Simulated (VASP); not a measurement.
# A VASP study of TaS2 (AM05): structure first, properties next, part 3 of 5

What structure does TaS2 take at this level, and what are its properties? The start is a computed cell from the Materials Project.

VASP 6.6.1; AM05; plane waves and PAW (Ta_pv, S).

Still holding for the runs below: This run has no spin polarisation. Its electron count is odd, so without a moment it is a metal by construction.

So far. Step 3 (Second relaxation): It ends with a largest force of 0.002 eV/Å and a pressure of 0.03 GPa. The volume moved by under 0.01 %: the run met its threshold at the first step. Step 4 (Single point with fields (AM05)): In this run the pressure is 0.03 GPa, small enough to go on. The relaxed cell has a = 3.295, c = 20.821 Å (conventional setting).

## 5. Band structure (AM05)

The mesh alone shows little of the dispersion and can miss band extrema, so KPOINTS_OPT adds a path through the symmetry points after the self-consistent cycle.

INCAR reads:

```
SYSTEM = TaS2
PREC = Accurate
ENCUT = 400
EDIFF = 1E-06
NELM = 100
ISMEAR = 0
SIGMA = 0.05
LREAL = .FALSE.
ALGO = Normal
GGA = AM
NBANDS = 24
LASPH = .TRUE.
LORBIT = 11
LWAVE = .FALSE.
LCHARG = .FALSE.
KPAR = 2
```

POSCAR reads:

```
TaS2
1.0
   -3.2947148188      0.0000000000      0.0000000000
    1.6473574094     -2.8533067313      0.0000000000
    1.6473574094      0.9511022438      6.9404629869
Ta S
1 2
Direct
    0.6664455594      0.8332227797      0.4996683391
    0.8502713844      0.4251356922      0.2754070766
    0.1492830562      0.5746415281      0.7239245844
```

KPOINTS reads:

```
Automatic mesh
0
Gamma
10 10 10
0 0 0
```

KPOINTS_OPT reads:

```
Line mode
16
Line-mode
Reciprocal
  0.00000000   0.00000000   0.00000000 GAMMA
  0.00000000  -0.50000000   0.00000000 L

  0.00000000  -0.50000000   0.00000000 L
 -0.35837229  -0.32081385   0.17918615 B1

 -0.32081385  -0.32081385  -0.17918615 B
  0.00000000   0.00000000  -0.50000000 Z

  0.00000000   0.00000000  -0.50000000 Z
  0.00000000   0.00000000   0.00000000 GAMMA

  0.00000000   0.00000000   0.00000000 GAMMA
 -0.33959307  -0.33959307   0.33959307 X

 -0.33959307  -0.32081385   0.00000000 Q
 -0.50000000   0.00000000   0.00000000 F

 -0.50000000   0.00000000   0.00000000 F
 -0.48122078   0.00000000  -0.17918615 P1

 -0.48122078   0.00000000  -0.17918615 P1
  0.00000000   0.00000000  -0.50000000 Z

  0.00000000  -0.50000000   0.00000000 L
  0.00000000  -0.48122078  -0.33959307 P
```

Potentials, in the order of the species: Ta_pv and S (PBE family, release 64).

Launch:

```bash
$ mpirun -np 2 vasp_std
```

Log:

```text
[... set-up lines as in an earlier step ...]
 entering main loop
       N       E                     dE             d eps       ncg     rms          rms(c)
DAV:   1     0.137507021214E+03    0.13751E+03   -0.97379E+03  5568   0.703E+02
DAV:   2    -0.187257414927E+02   -0.15623E+03   -0.15073E+03  6768   0.218E+02
DAV:   3    -0.252402203585E+02   -0.65145E+01   -0.64668E+01  7328   0.439E+01
DAV:   4    -0.253212669839E+02   -0.81047E-01   -0.81030E-01  6680   0.536E+00
DAV:   5    -0.253228881517E+02   -0.16212E-02   -0.16211E-02  7632   0.746E-01    0.202E+01
DAV:   6    -0.240673036562E+02    0.12556E+01   -0.38834E+00  6672   0.101E+01    0.987E+00
DAV:   7    -0.239394652450E+02    0.12784E+00   -0.46846E-01  5960   0.368E+00    0.395E+00
DAV:   8    -0.239295577724E+02    0.99075E-02   -0.14428E-01  7360   0.183E+00    0.998E-01
DAV:   9    -0.239263142697E+02    0.32435E-02   -0.93963E-03  6424   0.568E-01    0.314E-01
DAV:  10    -0.239265991973E+02   -0.28493E-03   -0.25103E-03  7032   0.230E-01    0.101E-01
DAV:  11    -0.239266701080E+02   -0.70911E-04   -0.13134E-04  6616   0.571E-02    0.427E-02
DAV:  12    -0.239267703884E+02   -0.10028E-03   -0.93754E-05  6216   0.458E-02    0.130E-02
DAV:  13    -0.239267747764E+02   -0.43879E-05   -0.95064E-06  7160   0.173E-02    0.618E-03
DAV:  14    -0.239267780663E+02   -0.32899E-05   -0.48111E-06  6216   0.967E-03    0.374E-03
DAV:  15    -0.239267781241E+02   -0.57820E-07   -0.16509E-07  5496   0.246E-03
   1 F= -.23926778E+02 E0= -.23924652E+02  d E =-.425211E-02
 Start KPOINTS_OPT (optional k-point list driver)
k-point batch [1-116\144]
       N       E                     dE             ncg
DAV:   1    -0.692670787079E+04   -0.67252E+05     5584
DAV:   2    -0.243898551489E+05   -0.17463E+05     6856
DAV:   3    -0.250795854976E+05   -0.68973E+03     7224
DAV:   4    -0.250883841850E+05   -0.87987E+01     6976
DAV:   5    -0.250885625373E+05   -0.17835E+00     7360
DAV:   6    -0.250885680912E+05   -0.55539E-02     7112
DAV:   7    -0.250885682881E+05   -0.19688E-03     7376
DAV:   8    -0.250885682955E+05   -0.74760E-05     5320
DAV:   9    -0.250885682964E+05   -0.87126E-06     5368
k-point batch [117-144\144]
       N       E                     dE             ncg
DAV:   1     0.423400506288E+05   -0.16957E+05     1360
DAV:   2     0.381314310936E+05   -0.42086E+04     1616
DAV:   3     0.379634519347E+05   -0.16798E+03     1752
DAV:   4     0.379612975431E+05   -0.21544E+01     1760
DAV:   5     0.379612545351E+05   -0.43008E-01     1728
DAV:   6     0.379612531127E+05   -0.14224E-02     1784
DAV:   7     0.379612530659E+05   -0.46787E-04     1728
DAV:   8     0.379612530642E+05   -0.17619E-05     1320
DAV:   9     0.379612530639E+05   -0.22048E-06     1320
```

The job ended after 42 s (2 MPI ranks of Intel Xeon 6975P-C (Granite Rapids), shared host; peak memory 0.59 GiB).

From OUTCAR (step 5):

```text
   k-points           NKPTS =    116   k-points in BZ     NKDIM =    116   number of bands    NBANDS=     24

   NELECT =      23.0000    total number of electrons

 E-fermi :   3.4068

 k-point     1 :       0.0000    0.0000    0.0000
  band No.  band energies     occupation
    ...
      7       1.0125      2.00000
      8       1.0125      2.00000
      9       2.1897      2.00000
     10       2.1897      2.00000
     11       2.3751      2.00000
     12       4.1511      0.00000
     13       6.7922      0.00000
     14       6.7922      0.00000
     15       6.9267      0.00000
     16       6.9267      0.00000
    ...

  Total        0.0059675      0.0059675      0.0263933      0.0000000      0.0000000      0.0000000
  in kB        0.1465371      0.1465371      0.6481118      0.0000000      0.0000000      0.0000000
  external PRESSURE =       0.3137287 kB  Pullay stress =       0.0000000 kB

 POSITION                                       TOTAL-FORCE (eV/Angst)
 -----------------------------------------------------------------------------------
     -0.00000     -1.90220      3.46793        -0.000000      0.000000      0.002463
     -1.64736     -0.95110      1.91145         0.000000     -0.000000     -0.000798
      1.64736     -0.95110      5.02437         0.000000     -0.000000     -0.001665
 -----------------------------------------------------------------------------------
    total drift:                               -0.000001     -0.000000      0.000114

  FREE ENERGIE OF THE ION-ELECTRON SYSTEM (eV)
  ---------------------------------------------------
  free  energy   TOTEN  =       -23.9267781241 eV

  energy  without entropy=      -23.9225260123  energy(sigma->0) =      -23.92465207

[... 9 parts as in an earlier step ...]

[... 7 further parts left out ...]
```

Spin-orbit coupling is off here; with elements this heavy it splits and shifts levels by tenths of an eV or more. The cell is typed on its shortest vectors, so the axes of tensors and the coordinates of k-points follow the printed cell and not the standard setting.

This step gave:

| Property | Result |
| --- | --- |
| bands | 24 |
| pressure | 0.03137 GPa |

Electronic bands along the path, in eV, zero at the Fermi level; # counts the bands kept:

| point | #3 | #4 | #5 | #6 | #7 | #8 | #9 | #10 |
| --- | --- | --- | --- | --- | --- | --- | --- | --- |
| Γ | -2.39 | -1.22 | -1.22 | -1.03 | 0.74 | 3.39 | 3.39 | 3.52 |
| 0.53 of the way | -3.31 | -2.30 | -1.64 | -1.07 | -0.12 | 3.01 | 3.29 | 4.05 |
| L | -3.91 | -2.90 | -1.45 | -1.13 | -0.30 | 3.82 | 4.16 | 4.67 |
| 0.53 of the way | -3.81 | -2.84 | -2.68 | -1.56 | 0.29 | 3.18 | 4.43 | 4.62 |
| B1 | -3.92 | -3.48 | -2.75 | -1.76 | 0.72 | 2.53 | 4.30 | 4.96 |
| jump to B | -3.92 | -3.48 | -2.75 | -1.76 | 0.72 | 2.53 | 4.30 | 4.96 |
| 0.53 of the way | -3.23 | -2.74 | -1.91 | -1.08 | 0.06 | 3.01 | 3.50 | 3.74 |
| Z | -2.40 | -1.98 | -1.21 | -1.21 | 1.35 | 3.40 | 3.40 | 3.49 |
| 0.47 of the way | -2.40 | -1.60 | -1.21 | -1.21 | 1.13 | 3.39 | 3.39 | 3.50 |
| Γ | -2.39 | -1.22 | -1.22 | -1.03 | 0.74 | 3.39 | 3.39 | 3.52 |
| 0.47 of the way | -3.24 | -2.68 | -1.91 | -0.83 | 0.00 | 2.66 | 3.50 | 3.81 |
| X | -3.95 | -3.48 | -2.73 | -1.77 | 0.74 | 2.51 | 4.30 | 4.95 |
| jump to Q | -3.95 | -3.48 | -2.73 | -1.77 | 0.74 | 2.51 | 4.30 | 4.95 |
| 0.47 of the way | -3.71 | -2.90 | -2.54 | -1.64 | 0.25 | 3.31 | 4.49 | 4.73 |
| F | -3.80 | -2.88 | -1.65 | -1.17 | -0.25 | 3.81 | 4.20 | 4.46 |
| 0.47 of the way | -3.80 | -2.88 | -1.64 | -1.17 | -0.26 | 3.81 | 4.20 | 4.46 |
| P1 | -3.82 | -2.88 | -1.61 | -1.16 | -0.27 | 3.80 | 4.20 | 4.49 |
| 0.47 of the way | -3.39 | -2.24 | -1.69 | -1.42 | -0.02 | 3.24 | 3.55 | 3.72 |
| Z | -2.40 | -1.98 | -1.21 | -1.21 | 1.35 | 3.40 | 3.40 | 3.49 |
| jump to L | -3.91 | -2.90 | -1.45 | -1.13 | -0.30 | 3.82 | 4.16 | 4.67 |
| 0.47 of the way | -3.88 | -2.90 | -1.50 | -1.14 | -0.29 | 3.81 | 4.17 | 4.62 |
| P | -3.82 | -2.88 | -1.61 | -1.16 | -0.27 | 3.80 | 4.20 | 4.49 |

Of the projections kept (Ta, S), the largest for each band there; the rest of the weight can lie on other orbitals:

| point | #3 | #4 | #5 | #6 | #7 | #8 | #9 | #10 |
| --- | --- | --- | --- | --- | --- | --- | --- | --- |
| Γ | Ta 0.57 | S 0.57 | S 0.57 | S 0.95 | Ta 0.83 | Ta 0.65 | Ta 0.65 | S 0.52 |
| L | S 0.63 | S 0.55 | S 0.80 | S 0.87 | Ta 0.74 | Ta 0.98 | Ta 0.92 | Ta 0.67 |
| B1 | S 0.73 | S 0.72 | S 0.86 | S 0.73 | Ta 0.79 | Ta 0.96 | Ta 0.80 | Ta 0.81 |
| B | S 0.73 | S 0.72 | S 0.86 | S 0.73 | Ta 0.79 | Ta 0.96 | Ta 0.80 | Ta 0.81 |
| Z | Ta 0.57 | S 0.94 | S 0.57 | S 0.57 | Ta 0.76 | Ta 0.64 | Ta 0.64 | S 0.51 |
| Γ | Ta 0.57 | S 0.57 | S 0.57 | S 0.95 | Ta 0.83 | Ta 0.65 | Ta 0.65 | S 0.52 |

There is no gap at this level.

## 6. Total and projected DOS (AM05)

Here the states are counted by energy and projected on the atoms. The mesh is finer than in the run before.

Changes to INCAR since step 5:

```diff
@@ -5,3 +5,3 @@
 NELM = 100
-ISMEAR = 0
+ISMEAR = -5
 SIGMA = 0.05
@@ -16 +16,2 @@
 KPAR = 2
+NEDOS = 2001
```

POSCAR is that of step 5.

KPOINTS reads:

```
Automatic mesh
0
Gamma
14 14 14
0 0 0
```

Launch:

```bash
$ mpirun -np 2 vasp_std
```

Log:

```text
[... set-up lines as in an earlier step ...]
 entering main loop
       N       E                     dE             d eps       ncg     rms          rms(c)
DAV:   1     0.135789032142E+03    0.13579E+03   -0.97392E+03 13864   0.703E+02
DAV:   2    -0.188102989969E+02   -0.15460E+03   -0.14930E+03 16824   0.217E+02
DAV:   3    -0.252403762324E+02   -0.64301E+01   -0.63937E+01 18200   0.436E+01
DAV:   4    -0.253204507594E+02   -0.80075E-01   -0.80056E-01 16576   0.532E+00
DAV:   5    -0.253220746567E+02   -0.16239E-02   -0.16238E-02 19024   0.745E-01    0.202E+01
DAV:   6    -0.240684710967E+02    0.12536E+01   -0.38784E+00 16480   0.100E+01    0.987E+00
DAV:   7    -0.239413880693E+02    0.12708E+00   -0.47004E-01 14856   0.368E+00    0.395E+00
DAV:   8    -0.239314236962E+02    0.99644E-02   -0.14469E-01 18240   0.183E+00    0.998E-01
DAV:   9    -0.239281605681E+02    0.32631E-02   -0.92390E-03 15872   0.564E-01    0.312E-01
DAV:  10    -0.239284236222E+02   -0.26305E-03   -0.25084E-03 17424   0.230E-01    0.990E-02
DAV:  11    -0.239285009020E+02   -0.77280E-04   -0.12365E-04 16544   0.558E-02    0.424E-02
DAV:  12    -0.239286003163E+02   -0.99414E-04   -0.96930E-05 15248   0.468E-02    0.124E-02
DAV:  13    -0.239286064338E+02   -0.61175E-05   -0.89669E-06 18120   0.170E-02    0.600E-03
DAV:  14    -0.239286094332E+02   -0.29994E-05   -0.48400E-06 15352   0.971E-03    0.367E-03
DAV:  15    -0.239286096817E+02   -0.24850E-06   -0.15521E-07 13632   0.240E-03
   1 F= -.23928610E+02 E0= -.23928610E+02  d E =0.000000E+00
 -----------------------------------------------------------------------------
|                                                                             |
|           W    W    AA    RRRRR   N    N  II  N    N   GGGG   !!!           |
|           W    W   A  A   R    R  NN   N  II  NN   N  G    G  !!!           |
|           W    W  A    A  R    R  N N  N  II  N N  N  G       !!!           |
|           W WW W  AAAAAA  RRRRR   N  N N  II  N  N N  G  GGG   !            |
|           WW  WW  A    A  R   R   N   NN  II  N   NN  G    G                |
|           W    W  A    A  R    R  N    N  II  N    N   GGGG   !!!           |
|                                                                             |
|     Tetrahedron method does not include variations of the Fermi             |
|     occupations, so forces and stress will be inaccurate. We suggest        |
|     using a different smearing scheme ISMEAR = 1 or 2 for metals in         |
|     relaxations.                                                            |
|                                                                             |
 -----------------------------------------------------------------------------
```

Wall time 61 s (2 MPI ranks); peak memory 0.76 GiB.

Parts of OUTCAR (step 6):

```text
   k-points           NKPTS =    288   k-points in BZ     NKDIM =    288   number of bands    NBANDS=     24

   NELECT =      23.0000    total number of electrons

 E-fermi :   3.4123

 k-point     1 :       0.0000    0.0000    0.0000
  band No.  band energies     occupation
    ...
      7       1.0164      2.00000
      8       1.0164      2.00000
      9       2.1916      2.00000
     10       2.1916      2.00000
     11       2.3746      2.00000
     12       4.1526      0.00000
     13       6.7946      0.00000
     14       6.7946      0.00000
     15       6.9296      0.00000
     16       6.9296      0.00000
    ...

  Total        0.0006933      0.0006933     -0.0213386      0.0000000     -0.0000000      0.0000000
  in kB        0.0170235      0.0170235     -0.5239895      0.0000000     -0.0000000      0.0000000
  external PRESSURE =      -0.1633142 kB  Pullay stress =       0.0000000 kB

 POSITION                                       TOTAL-FORCE (eV/Angst)
 -----------------------------------------------------------------------------------
     -0.00000     -1.90220      3.46793        -0.000000      0.000000      0.002650
     -1.64736     -0.95110      1.91145         0.000000      0.000000      0.014510
      1.64736     -0.95110      5.02437        -0.000000     -0.000000     -0.017160
 -----------------------------------------------------------------------------------
    total drift:                               -0.000001     -0.000000      0.000114

  FREE ENERGIE OF THE ION-ELECTRON SYSTEM (eV)
  ---------------------------------------------------
  free  energy   TOTEN  =       -23.9286096817 eV

  energy  without entropy=      -23.9286096817  energy(sigma->0) =      -23.92860968

[... 6 parts as in an earlier step ...]

[... 10 further parts left out ...]
```

With tetrahedra the forces and stress of a metal are not exact derivatives of the energy.

Numbers from this step:

| Property | Result |
| --- | --- |
| irreducible k-points | 288 |
| Fermi energy | 3.412 eV |
| pressure | -0.01633 GPa |
| DOS at the Fermi level | 2.424 states/eV/cell |

The density of states has structure finer than the step of the table below, so its rows give means over 0.5 eV, whole bins alone (the curve runs from -12.0 to 7.91 eV). Peaks (eV: height): total -11.89: 6.24, -3.79: 6.91, -2.91: 7.23, 3.34: 6.69; S p -3.79: 2.34, -2.91: 2.82, -1.55: 2.21, 3.34: 1.22; Ta d -0.11: 1.75, 3.34: 3.30, 4.14: 2.17, 5.27: 1.70; Ta p -4.12: 0.0882, -3.79: 0.181, -2.83: 0.135, -1.55: 0.115; S s -11.89: 4.11.

States under -12.0 eV and over 7.9 eV are left out. Table of density of states by energy, zero at the Fermi level; means over each step; values in states/eV/cell:

| energy (eV) | total | S p | Ta d | Ta p | S s | Ta s |
| --- | --- | --- | --- | --- | --- | --- |
| -11.5 | 0.0450 | 2.5e-4 | 0.00300 | 5.1e-5 | 0.0300 | 0 |
| -11.0 | 0 | 0 | 0 | 0 | 0 | 0 |
| -10.5 | 0 | 0 | 0 | 0 | 0 | 0 |
| -10.0 | 0 | 0 | 0 | 0 | 0 | 0 |
| -9.5 | 0 | 0 | 0 | 0 | 0 | 0 |
| -9.0 | 0 | 0 | 0 | 0 | 0 | 0 |
| -8.5 | 0 | 0 | 0 | 0 | 0 | 0 |
| -8.0 | 0 | 0 | 0 | 0 | 0 | 0 |
| -7.5 | 0 | 0 | 0 | 0 | 0 | 0 |
| -7.0 | 0 | 0 | 0 | 0 | 0 | 0 |
| -6.5 | 0 | 0 | 0 | 0 | 0 | 0 |
| -6.0 | 0.149 | 0.0435 | 0.0111 | 0.00196 | 0.00326 | 0.0137 |
| -5.5 | 1.55 | 0.450 | 0.148 | 0.0201 | 0.0378 | 0.125 |
| -5.0 | 2.70 | 0.824 | 0.406 | 0.0342 | 0.0457 | 0.127 |
| -4.5 | 1.45 | 0.507 | 0.224 | 0.0302 | 0.0209 | 0.00657 |
| -4.0 | 3.54 | 1.17 | 0.456 | 0.0871 | 0.156 | 0.120 |
| -3.5 | 1.50 | 0.521 | 0.245 | 0.0319 | 0.0437 | 0.0246 |
| -3.0 | 3.27 | 1.27 | 0.619 | 0.0698 | 0.0195 | 0.0105 |
| -2.5 | 2.10 | 0.799 | 0.458 | 0.0375 | 0.00737 | 0.00764 |
| -2.0 | 2.35 | 0.938 | 0.465 | 0.0610 | 0.00657 | 0.00924 |
| -1.5 | 3.72 | 1.76 | 0.422 | 0.0939 | 0.0441 | 0.00531 |
| -1.0 | 1.65 | 0.851 | 0.0803 | 0.0561 | 0.0142 | 1.1e-4 |
| -0.5 | 0.582 | 0.0930 | 0.223 | 0.0177 | 0.00360 | 0.00381 |
| 0.0 | 2.32 | 0.321 | 1.08 | 0.0340 | 0.0133 | 0.00946 |
| 0.5 | 0.920 | 0.126 | 0.461 | 0.00560 | 0.00515 | 0.00541 |
| 1.0 | 0.219 | 0.0327 | 0.110 | 4.2e-4 | 0.00256 | 0.00252 |
| 1.5 | 0.00679 | 0.00106 | 0.00347 | 8.0e-7 | 9.3e-5 | 1.2e-4 |
| 2.0 | 0 | 0 | 0 | 0 | 0 | 0 |
| 2.5 | 0.143 | 0.0124 | 0.0791 | 5.0e-4 | 8.0e-4 | 0.00352 |
| 3.0 | 2.21 | 0.320 | 1.10 | 0.0141 | 0.0180 | 0.0180 |
| 3.5 | 4.32 | 0.647 | 2.36 | 0.0203 | 0.0462 | 0.0161 |
| 4.0 | 3.08 | 0.286 | 1.86 | 0.0121 | 0.0528 | 0.0311 |
| 4.5 | 2.86 | 0.361 | 1.39 | 0.0154 | 0.0675 | 0.0108 |
| 5.0 | 1.29 | 0.277 | 0.591 | 0.00385 | 0.0228 | 0.00826 |
| 5.5 | 2.02 | 0.383 | 0.842 | 0.00423 | 0.0671 | 0.0446 |
| 6.0 | 0.953 | 0.0942 | 0.238 | 0.00972 | 0.0473 | 0.105 |
| 6.5 | 0.790 | 0.0665 | 0.0622 | 0.0167 | 0.0308 | 0.127 |
| 7.0 | 1.29 | 0.125 | 0.0953 | 0.0283 | 0.0563 | 0.190 |
| 7.5 | 1.01 | 0.114 | 0.0596 | 0.0250 | 0.0546 | 0.130 |

The finer mesh and the other smearing move the Fermi level by +0.01 eV from the 10×10×10 run, a small shift, which tests the Fermi level alone. Of the states within 0.3 eV of the Fermi level, the largest shares in the PAW spheres are Ta d 46 % and S p 14 %. The rest lies in smaller channels or between the spheres.

[end of part 3 of 5]

[Lines on the potential files, build, host, timing and source positions are cut from VASP's logs without a mark.]

[Logs are printed without paths, hosts, clocks, repeated set-up lines and the standing remarks that a program may print on its own settings, such as how far it seeks lower states.]

[Hosts, paths, dates, database ids (printed as entryN), source tags and the programs' standing remarks are cut or masked in the printed files.]

[A measured line is paired with the nearest computed mode of its activity, which favours agreement.]

[In band tables of VASP the shares of atoms and orbitals are scaled to a sum of 1 inside the atoms' spheres.]
